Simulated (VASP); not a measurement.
Li: single point with PBE

The system is Li.

```
CELL_PARAMETERS angstrom
-1.75465 1.75465 1.75465
1.75465 -1.75465 1.75465
1.75465 1.75465 -1.75465
ATOMIC_POSITIONS crystal
Li 0.00000 0.00000 0.00000
```

* Program: VASP 6.6.1
* Task: single point
* Functional: PBE
* Potentials or basis: VASP PAW PBE potentials, release 64 (Li_sv)
* Cutoff: 520 eV
* k mesh: 11 × 11 × 11
* Occupations: gaussian, width 0.019 eV
* Spin: no spin polarisation

* Band gap on the k mesh: none (metal or under the smearing width)

Levels at points of the mesh, in eV from the Fermi level:
```csv
k point,band 1,band 2,band 3,band 4,band 5,band 6
"(0.00, 0.00, 0.00)",-46.63,-3.47,13.96,13.96,13.96,18.60
```

Run time: 14 s on 1 thread of AMD EPYC 7R13 (shared host), peak memory 0.1 GiB.
